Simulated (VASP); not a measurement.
# SnO: GW band gap, scheme by scheme

SnO, Pmn2_1 (no. 31), 4 atoms in the cell. PBE, GW; PAW potentials Sn_d_GW, O_GW (PBE set).

| GW scheme | Frequency points | Quasiparticle gap on the mesh (eV) | Gap of the starting point on the mesh (eV) | Quasiparticle gap at the zone centre (eV) | Starting gap at the zone centre (eV) | Correction of the gap between the band edges on the mesh (eV) | Time (s) |
|---|---|---|---|---|---|---|---|
| evGW0 low-scaling | 12 | 2.76 | 2.15 | 3.38 | 2.72 | 0.60 | 498 |
| evGW0 | 48 | 2.81 | 2.15 | 3.43 | 2.72 | 0.65 | 121 |
| QSGW0 | 48 | 3.08 | 2.15 | 3.74 | 2.72 | 0.92 | 178 |

Limits: spin-orbit coupling is left out, which changes the gap somewhat with Sn; the gaps are those between levels on the 2 × 1 × 2 mesh, and the dielectric constant is that of this mesh, not the crystal's own; the mesh is coarse, so gaps may be off by 0.1 eV or more; row 3: the gap still moves by 0.08 eV in the last iteration.

## Input of the first row

INCAR.step1:
```
SYSTEM = SnO
PREC = Accurate
ENCUT = 500
ISMEAR = 0
SIGMA = 0.05
LASPH = .TRUE.
LREAL = .FALSE.
GGA = PE
ALGO = Normal
EDIFF = 1E-8
NELM = 150
LWAVE = .TRUE.
LCHARG = .FALSE.
```

INCAR.step2, as INCAR.step1 but for:
```
- ALGO = Normal
- NELM = 150
+ ALGO = Exact
+ NELM = 1
+ ISTART = 1
+ NBANDS = 200
+ LOPTICS = .TRUE.
```

INCAR.step3:
```
SYSTEM = SnO
PREC = Accurate
ENCUT = 500
ISMEAR = 0
SIGMA = 0.05
LASPH = .TRUE.
LREAL = .FALSE.
GGA = PE
ALGO = EVGW0R
NBANDS = 200
NBANDSGW = 30
ENCUTGW = 100
NOMEGA = 12
PRECFOCK = Fast
ISTART = 1
LWAVE = .FALSE.
LCHARG = .FALSE.
NELMGW = 4
MAXMEM = 1800
LFOCKSTD = .TRUE.
```

KPOINTS:
```
k-points
0
Gamma
  2 1 2
```

POSCAR:
```
SnO
1.0
    3.3550050000      0.0000000000      0.0000000000
    0.0000000000      5.6741040000      0.0000000000
    0.0000000000      0.0000000000      4.2219700000
Sn O
2 2
Direct
    0.5000000000      0.7680910000      0.0131440000
    0.0000000000      0.2319090000      0.5131440000
    0.5000000000      0.1087500000      0.2368570000
    0.0000000000      0.8912500000      0.7368570000
```

Commands (each step's output is kept before the next begins):
```
cat potpaw_PBE.64/Sn_d_GW/POTCAR potpaw_PBE.64/O_GW/POTCAR > POTCAR
cp INCAR.step1 INCAR
mpirun -np 4 vasp_std > vasp.out
cp INCAR.step2 INCAR
mpirun -np 4 vasp_std > vasp.out
cp INCAR.step3 INCAR
mpirun -np 4 vasp_std > vasp.out
```

Changes of the last row against the first:
```
(step 3)
- ALGO = EVGW0R
- NOMEGA = 12
- MAXMEM = 1800
- LFOCKSTD = True
+ ALGO = QPGW0
+ NOMEGA = 48
```

VASP 6.6.1 took 498 s on 4 cores (Intel Xeon 6975P-C (Granite Rapids)), a shared host.
